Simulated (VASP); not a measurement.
Here is a VASP 6.6.1 calculation.

The input INCAR:

```
SYSTEM = Sn2Ir
PREC = Accurate
ENCUT = 600
EDIFF = 1E-6
ISMEAR = -1
SIGMA = 0.05
LREAL = .False.
LASPH = .True.
NELM = 100
ALGO = Fast
ISIF = 3
LWAVE = .False.
LCHARG = .False.
GGA = AM
IBRION = 2
NSW = 40
EDIFFG = -0.005
```

KPOINTS

```
regular mesh
0
Gamma
  7 7 7
  0 0 0
```

The input POSCAR:

```
Sn2Ir
1.0
    0.0000000000      3.1690000000      3.1690000000
    3.1690000000      0.0000000000      3.1690000000
    3.1690000000      3.1690000000      0.0000000000
Ir Sn
1 2
Direct
    0.0000000000      0.0000000000      0.0000000000
    0.7500000000      0.7500000000      0.7500000000
    0.2500000000      0.2500000000      0.2500000000
```

Potentials or basis: VASP PAW PBE potentials, release 64 (Ir, Sn_d).

Command:

```sh
$ cat potpaw_PBE.64/Ir/POTCAR potpaw_PBE.64/Sn_d/POTCAR > POTCAR
$ mpirun -np 1 vasp_std > vasp.out
```

(1) Predict the relaxed volume.

(2) Predict the space group after relaxing (to 0.05 Å).

Answers

(1) 21.18 Å³/atom.

(2) Fm-3m (No. 225).

Caveat: the PAW data sets were made with another functional, which shifts forces and pressure a little.

Cost: the AM05 cell relaxation behind this (3 atoms in its input) needed 58 s (wall time) on one MPI rank of Intel Xeon 6975P-C (Granite Rapids). The host was shared, so the time is rough.
